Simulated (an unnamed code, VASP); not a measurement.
# InSe: VASP beside the unnamed code, part 2 of 3

One calculation is typed for both programs; each brings its own data sets. How far apart do they land? Of the first pair: The structure shown is the start of the unnamed-code relaxation below; VASP solves that cell, so the two are compared at the walk's first step.

VASP 6.6.1 and the unnamed code.

So far: Set-up; the unnamed code: relaxation, PBE with D3(BJ).

### 3. VASP: single point, PBE with D3(BJ), start cell, pair 1

Level of this step: PBE with D3(BJ); plane waves and PAW (Se, In_d) (VASP).

The same cell, functional, mesh and smearing now go to VASP, with its own data sets.

Lines of VASP's logs that name or quote its potential files are left out.

File INCAR:

```
SYSTEM = InSe
PREC = Accurate
ENCUT = 400
EDIFF = 1E-06
NELM = 120
ISMEAR = -1
SIGMA = 0.02
LREAL = .FALSE.
ALGO = Normal
GGA = PE
IVDW = 12
NBANDS = 47
LORBIT = 11
LWAVE = .FALSE.
LCHARG = .FALSE.
ISIF = 2
LDIPOL = .TRUE.
IDIPOL = 3
DIPOL = 0.5 0.5 0.5
LVHAR = .TRUE.
LASPH = .TRUE.
GGA_COMPAT = .FALSE.
EFERMI = MIDGAP
NELMDL = -8
KPAR = 2
```

File POSCAR:

```
InSe
1.0
    4.0473290000      0.0000000000      0.0000000000
   -2.0236650000      3.5050900000      0.0000000000
    0.0000000000      0.0000000000     55.9000000000
Se In
4 4
Direct
    0.3333334632      0.6666667618      0.3717922898
    0.3333334632      0.6666667618      0.4667351342
    0.6666667965      0.3333334285      0.5332546691
    0.6666667965      0.3333334285      0.6282077102
    0.6666667965      0.3333334285      0.3942716100
    0.6666667965      0.3333334285      0.4442557961
    0.0000001299      0.0000000951      0.5557380680
    0.0000001299      0.0000000951      0.6057243113
```

File KPOINTS:

```
Automatic mesh
0
Gamma
6 6 1
0 0 0
```

PAW data sets: Se and In_d (PBE family, release 64).

Started as:

```sh
$ mpirun -np 2 vasp_std
```

Numbers of over 12 decimals in the logs are rounded to 6 here.

Log:

```text
[banner, memory and clock lines left out]
running    2 mpi-ranks, on    1 nodes
 distrk:  each k-point on    1 cores,    2 groups
 distr:  one band on    1 cores,    1 groups

 POSCAR found type information on POSCAR SeIn
 POSCAR found :  2 types and       8 ions
 LDA part: xc-table for (Slater+PW92), standard interpolation
|                                                                             |
|           W    W    AA    RRRRR   N    N  II  N    N   GGGG   !!!           |
|           W    W   A  A   R    R  NN   N  II  NN   N  G    G  !!!           |
|           W    W  A    A  R    R  N N  N  II  N N  N  G       !!!           |
|           W WW W  AAAAAA  RRRRR   N  N N  II  N  N N  G  GGG   !            |
|           WW  WW  A    A  R   R   N   NN  II  N   NN  G    G                |
|           W    W  A    A  R    R  N    N  II  N    N   GGGG   !!!           |
|                                                                             |
|     One of the lattice vectors is very long (>50 A), but AMIN is rather     |
|     large. This can spoil convergence since charge sloshing might occur     |
|     along the long lattice vector. If problems with convergence are         |
|     observed, try to decrease AMIN to a smaller value (e.g. 0.01).          |
|     Note: This warning only applies if the self-consistency cycle is        |
|     used.                                                                   |
|                                                                             |

 POSCAR, INCAR and KPOINTS ok, starting setup
 FFT: planning ... GRIDC
 FFT: planning ... GRID_SOFT
 FFT: planning ... GRID
 WAVECAR not read
 entering main loop
       N       E                     dE             d eps       ncg     rms          rms(c)
DAV:   1     0.589742985419E+03    0.58974E+03   -0.27082E+04   818   0.106E+03
DAV:   2     0.429907832518E+02   -0.54675E+03   -0.53595E+03   784   0.299E+02
DAV:   3    -0.262264971646E+02   -0.69217E+02   -0.68328E+02   828   0.137E+02
DAV:   4    -0.292483475627E+02   -0.30219E+01   -0.30137E+01   798   0.323E+01
DAV:   5    -0.293333731346E+02   -0.85026E-01   -0.85012E-01   878   0.531E+00
DAV:   6    -0.293370238875E+02   -0.36508E-02   -0.36507E-02  1070   0.100E+00
DAV:   7    -0.293371310106E+02   -0.10712E-03   -0.10712E-03  1030   0.144E-01
DAV:   8    -0.293371337078E+02   -0.26972E-05   -0.26972E-05   885   0.217E-02    0.905E+00
DAV:   9    -0.284229346383E+02    0.91420E+00   -0.16757E+00   851   0.169E+01    0.560E+00
DAV:  10    -0.284090358831E+02    0.13899E-01   -0.11220E+00   952   0.595E+00    0.122E+00
DAV:  11    -0.283937145106E+02    0.15321E-01   -0.11916E-01   958   0.364E+00    0.815E-01
DAV:  12    -0.283962478762E+02   -0.25334E-02   -0.22643E-02   800   0.772E-01    0.258E-01
DAV:  13    -0.283964402558E+02   -0.19238E-03   -0.17966E-03   925   0.478E-01    0.119E-01
DAV:  14    -0.283967309146E+02   -0.29066E-03   -0.82300E-04   854   0.149E-01    0.390E-02
[...]
DAV:  20    -0.283970222862E+02   -0.40172E-04   -0.12084E-06   574   0.522E-03    0.207E-03
DAV:  21    -0.283970626464E+02   -0.40360E-04   -0.25745E-06   560   0.540E-03    0.927E-04
DAV:  22    -0.283970728577E+02   -0.10211E-04   -0.29189E-07   532   0.401E-03    0.484E-04
DAV:  23    -0.283970778307E+02   -0.49731E-05   -0.72395E-08   486   0.263E-03    0.586E-04
DAV:  24    -0.283970810799E+02   -0.32492E-05   -0.32156E-08   469   0.202E-03    0.479E-04
DAV:  25    -0.283970847354E+02   -0.36555E-05   -0.45336E-08   501   0.118E-03    0.264E-04
DAV:  26    -0.283970864162E+02   -0.16808E-05   -0.17241E-08   469   0.110E-03    0.144E-04
DAV:  27    -0.283970871667E+02   -0.75052E-06   -0.10600E-08   477   0.780E-04
   1 F= -.30355040E+02 E0= -.30355040E+02  d E =-.567596E-13
```

OUTCAR, selected parts (step 3):

```text
ion  position               nearest neighbor table
   1  0.333  0.667  0.372-   5 2.65   5 2.65   5 2.65
   2  0.333  0.667  0.467-   6 2.65   6 2.65   6 2.65
   3  0.667  0.333  0.533-   7 2.65   7 2.65   7 2.65
   4  0.667  0.333  0.628-   8 2.65   8 2.65   8 2.65
   5  0.667  0.333  0.394-   1 2.65   1 2.65   1 2.65   6 2.79
   6  0.667  0.333  0.444-   2 2.65   2 2.65   2 2.65   5 2.79
   7  0.000  0.000  0.556-   3 2.65   3 2.65   3 2.65   8 2.79
   8  0.000  0.000  0.606-   4 2.65   4 2.65   4 2.65   7 2.79

  LATTYP: Found a hexagonal cell.
 ALAT       =     4.0473290000
 C/A-ratio  =    13.8115779567

 Subroutine GETGRP returns: Found  6 space group operations
 (whereof  6 operations were pure point group operations)

The static configuration has the point symmetry C_3v.

 Found      7 irreducible k-points:

   k-points           NKPTS =      7   k-points in BZ     NKDIM =      7   number of bands    NBANDS=     47

   dimension x,y,z NGX =    28 NGY =   28 NGZ =  378
   dimension x,y,z NGXF=    56 NGYF=   56 NGZF=  756

   ENCUT  =  400.0 eV  29.40 Ry    5.42 a.u.   6.60  6.60 91.16*2*pi/ulx,y,z

   NELECT =      76.0000    total number of electrons

 k-points in reciprocal lattice and weights: Automatic mesh
   0.00000000  0.00000000  0.00000000       0.028
   0.16666667  0.00000000  0.00000000       0.167
   0.33333333  0.00000000  0.00000000       0.167
   0.50000000  0.00000000  0.00000000       0.083
   0.16666667  0.16666667  0.00000000       0.167
   0.33333333  0.16666667  0.00000000       0.333
   0.33333333  0.33333333  0.00000000       0.056

 dipolmoment           0.000000      0.000000     -0.000315 electrons x Angstroem

 average (electrostatic) potential at core
       1 -60.6034       2 -60.6131       3 -60.6173       4 -60.6072       5-103.7237
       6-103.7262       7-103.7299       8-103.7272

 E-fermi :  -2.4176

 k-point     1 :       0.0000    0.0000    0.0000
  band No.  band energies     occupation
    ...
     34      -3.7108      2.00000
     35      -3.6890      2.00000
     36      -3.6890      2.00000
     37      -3.4680      2.00000
     38      -3.0079      2.00000
     39      -1.8348      0.00000
     40      -1.4366      0.00000
     41      -0.4931      0.00000
     42      -0.4693      0.00000
     43       1.7487      0.00000
    ...

 k-point     2 :       0.1667    0.0000    0.0000
  band No.  band energies     occupation
    ...
     34      -4.0706      2.00000
     35      -3.9865      2.00000
     36      -3.9543      2.00000
     37      -3.2795      2.00000
     38      -3.0005      2.00000
     39      -0.8092      0.00000
     40      -0.6336      0.00000
     41       0.1777      0.00000
     42       0.2396      0.00000
     43       1.1152      0.00000
    ...

 k-point     3 :       0.3333    0.0000    0.0000
  band No.  band energies     occupation
    ...
     34      -4.5793      2.00000
     35      -4.4519      2.00000
     36      -4.4113      2.00000
     37      -3.5596      2.00000
     38      -3.4899      2.00000
     39      -0.8173      0.00000
     40      -0.6821      0.00000
     41      -0.6015      0.00000
     42      -0.5206      0.00000
     43       1.3110      0.00000
    ...

 Edisp (eV)   -1.95795

  Total       0.13687     0.13687     0.37748    -0.00000     0.00000     0.00000
  in kB       0.27653     0.27654     0.76266    -0.00000     0.00000     0.00000
  external pressure =        0.44 kB  Pullay stress =        0.00 kB

  energy-cutoff  :      400.00
  volume of cell :      793.01
      direct lattice vectors                 reciprocal lattice vectors
     4.047329000  0.000000000  0.000000000     0.247076529  0.142649725  0.000000000
    -2.023665000  3.505090000  0.000000000     0.000000000  0.285299379  0.000000000
     0.000000000  0.000000000 55.900000000     0.000000000  0.000000000  0.017889088

 POSITION                                       TOTAL-FORCE (eV/Angst)
 -----------------------------------------------------------------------------------
     -0.00000      2.33673     20.78319         0.000000      0.000000     -0.187587
     -0.00000      2.33673     26.09049        -0.000000      0.000000      0.261118
      2.02366      1.16836     29.80894         0.000000      0.000000     -0.259260
      2.02366      1.16836     35.11681        -0.000000      0.000000      0.186347
      2.02366      1.16836     22.03978         0.000000      0.000000      0.175384
      2.02366      1.16836     24.83390        -0.000000      0.000000     -0.132830
      0.00000      0.00000     31.06576         0.000000     -0.000000      0.131736
      0.00000      0.00000     33.85999         0.000000      0.000000     -0.174908
 -----------------------------------------------------------------------------------
    total drift:                               -0.001012     -0.001006      0.000152

  FREE ENERGIE OF THE ION-ELECTRON SYSTEM (eV)
  ---------------------------------------------------
  free  energy   TOTEN  =       -30.3550402497 eV

  energy  without entropy=      -30.3550402497  energy(sigma->0) =      -30.35504025

 vacuum level on the upper side and lower side of the slab         2.746         2.750

 total charge
# of ion       s       p       d       tot
------------------------------------------
    1        1.469   2.340   0.021   3.831
    2        1.470   2.339   0.021   3.830
    3        1.470   2.339   0.021   3.830
    4        1.469   2.340   0.021   3.831
    5        0.858   0.660   9.883  11.402
    6        0.859   0.660   9.883  11.402
    7        0.859   0.660   9.883  11.402
    8        0.859   0.660   9.883  11.402
--------------------------------------------------
tot          9.313  11.999  39.617  60.929

[... 3 further parts left out ...]
```

### 4. Side by side

Known differences besides the potentials themselves: the unnamed code cuts the interaction across the vacuum, VASP repeats the sheet with a dipole correction (LDIPOL); the data sets hold 116 valence electrons in the unnamed code (on its default PAW (the set named soft_2) files) and 76 in VASP; the cutoff is 420 eV in the unnamed code and 400 eV in VASP. Total energies have different zeros and are not compared.

Forces (eV/Å; atoms numbered as in POSCAR):

```tsv
atom	unnamed code x, y, z	VASP x, y, z
Se1	0.000, 0.000, -0.172	0.000, 0.000, -0.188
Se2	0.000, 0.000, 0.246	0.000, 0.000, 0.261
Se3	0.000, 0.000, -0.244	0.000, 0.000, -0.259
Se4	0.000, 0.000, 0.171	0.000, 0.000, 0.186
In5	0.000, 0.000, 0.161	0.000, 0.000, 0.175
In6	0.000, 0.000, -0.118	0.000, 0.000, -0.133
In7	0.000, 0.000, 0.116	0.000, 0.000, 0.132
In8	0.000, 0.000, -0.160	0.000, 0.000, -0.175
```

The forces differ by 8.8 meV/Å r.m.s., which is 7.8 % of the r.m.s. force of 0.112 eV/Å (both taken over all components). Where the cell holds vacuum, a pressure given here is an average over it and none of the material.

### 5. The unnamed code: relaxation, PBE with D3(BJ)

This run makes the geometry at which the two programs are then compared.

The structure compared here is the end of the unnamed-code relaxation.

This is the run of step 2 again, met here at its other cell.

### 6. VASP: single point, PBE with D3(BJ), relaxed cell, pair 2

The same cell, functional, mesh and smearing now go to VASP, with its own data sets.

INCAR is that of step 3.

File POSCAR:

```
InSe
1.0
    4.0332661517      0.0000000000      0.0000000000
   -2.0166330758      3.4929109476      0.0000000000
    0.0000000000      0.0000000000     55.9000000000
Se In
4 4
Direct
    0.3333333333      0.6666666667      0.3775018790
    0.3333333333      0.6666666667      0.4736126314
    0.6666666666      0.3333333334      0.5264054234
    0.6666666666      0.3333333334      0.6224860093
    0.6666666666      0.3333333334      0.4005941221
    0.6666666666      0.3333333334      0.4505895955
    1.0000000000      0.0000000000      0.5493977490
    1.0000000000      0.0000000000      0.5993921921
```

KPOINTS is that of step 3.

Started as:

```sh
$ mpirun -np 2 vasp_std
```

Log:

```text
[banner, memory and clock lines left out]
running    2 mpi-ranks, on    1 nodes
[...]
LDA part: xc-table for (Slater+PW92), standard interpolation
 [... a notice as in an earlier step ...]

 POSCAR, INCAR and KPOINTS ok, starting setup
[...]
entering main loop
       N       E                     dE             d eps       ncg     rms          rms(c)
DAV:   1     0.575822325962E+03    0.57582E+03   -0.27228E+04   842   0.106E+03
DAV:   2     0.414920808407E+02   -0.53433E+03   -0.52488E+03   777   0.296E+02
DAV:   3    -0.263948605334E+02   -0.67887E+02   -0.66558E+02   829   0.136E+02
DAV:   4    -0.291919110849E+02   -0.27971E+01   -0.27882E+01   773   0.314E+01
[...]
DAV:  26    -0.283545258874E+02   -0.14738E-05   -0.12268E-08   455   0.123E-03    0.363E-04
DAV:  27    -0.283545279346E+02   -0.20471E-05   -0.26916E-08   487   0.708E-04    0.196E-04
DAV:  28    -0.283545284462E+02   -0.51162E-06   -0.68555E-09   455   0.107E-03
   1 F= -.30429879E+02 E0= -.30429879E+02  d E =-.539074E-12
```

OUTCAR, selected parts (step 6):

```text
 Edisp (eV)   -2.07535

  Total       0.00237     0.00237    -0.01933     0.00000     0.00000     0.00000
  in kB       0.00483     0.00483    -0.03933     0.00000     0.00000     0.00000
  external pressure =       -0.01 kB  Pullay stress =        0.00 kB

 POSITION                                       TOTAL-FORCE (eV/Angst)
 -----------------------------------------------------------------------------------
     -0.00000      2.32861     21.10236         0.000000     -0.000000     -0.014678
     -0.00000      2.32861     26.47495        -0.000000     -0.000000      0.013659
      2.01663      1.16430     29.42606         0.000000     -0.000000     -0.013864
      2.01663      1.16430     34.79697        -0.000000     -0.000000      0.014482
      2.01663      1.16430     22.39321        -0.000000      0.000000      0.015514
      2.01663      1.16430     25.18796         0.000000     -0.000000     -0.016432
      0.00000      0.00000     30.71133         0.000000      0.000000      0.016507
      0.00000      0.00000     33.50602        -0.000000     -0.000000     -0.015188
 -----------------------------------------------------------------------------------
    total drift:                                0.000000     -0.000000      0.001212

  FREE ENERGIE OF THE ION-ELECTRON SYSTEM (eV)
  ---------------------------------------------------
  free  energy   TOTEN  =       -30.4298787023 eV

  energy  without entropy=      -30.4298787023  energy(sigma->0) =      -30.42987870

[... 1 part as in an earlier step ...]

[... 2 further parts left out ...]
[key lines of the parts left out:]
E-fermi :  -2.3691
```

### 7. Side by side

What differs besides the data sets and the points named for the pairs above, as far as they apply: the data sets hold 116 valence electrons in the unnamed code (on its default PAW (the set named soft_2) files) and 76 in VASP. Total energies have different zeros and are not compared.

The two programs side by side:

```tsv
quantity	unnamed code	VASP	difference
gap on the k mesh (eV)	1.083	1.071	+0.012
```

The largest component of a force difference here is 15 meV/Å. A gap on the mesh is an upper bound, since the band edges may lie between its points. Where the cell holds vacuum, a pressure given here is an average over it and none of the material.

(Part 2 of 3 ends here.)

[Lines on the potential files, build, host, timing and source positions are cut from VASP's logs without a mark.]

[Logs are printed without paths, hosts, clocks, repeated set-up lines and the standing remarks that a program may print on its own settings, such as how far it seeks lower states.]

[Hosts, paths, dates, database ids (printed as entryN), source tags and the programs' standing remarks are cut or masked in the printed files.]

[VASP runs that did not converge can be left out without a line of their own.]
